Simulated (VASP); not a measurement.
TiMo: equation of state with LDA

Crystal: TiMo.

```xyz
2
Lattice="1.5437 -2.3197 0.0000 1.5437 2.3197 0.0000 0.0000 0.0000 4.1892" Properties=species:S:1:pos:R:3 pbc="T T T"
Mo    3.0874    0.0000    0.0000
Ti    1.5437    0.0000    2.0946
```

The cell comes from a database or a generator and needn't be the stable form of this composition.

```yaml
Program: VASP 6.6.1
Task: equation of state
Functional: LDA
Potentials_or_basis: VASP PAW LDA potentials, release 64 (Mo_sv, Ti_sv)
Cutoff: 520 eV
k_mesh: 8 × 8 × 6
Occupations: fermi-dirac, width 0.05 eV
Spin: no spin polarisation
Ladder: gaps
Further_INCAR_settings: ALGO = Fast; EDIFF = 1e-07
```

| Quantity | Value |
| --- | --- |
| Equilibrium volume | 15.01 Å³/atom |
| Bulk modulus at fixed shape and positions | 201 GPa |
| Pressure derivative of the bulk modulus | 3.9 (rough: it moves with the points fitted) |

Energy against volume, from the lowest point:
| volume (Å³/atom) | energy (meV/atom) |
| --- | --- |
| 14.402 | 16.52 |
| 14.702 | 4.09 |
| 15.002 | 0.00 |
| 15.302 | 3.46 |
| 15.602 | 13.78 |

All runs of the series together: 6.5 min on 1 thread of Intel(R) Xeon(R) Platinum 8259CL CPU @ 2.50GHz (Skylake/Cascade Lake), with other jobs on the host.

Caveat: the cell was scaled at fixed shape and fractional positions, which overstates the stiffness of a crystal with free parameters, most of all of layers and chains.
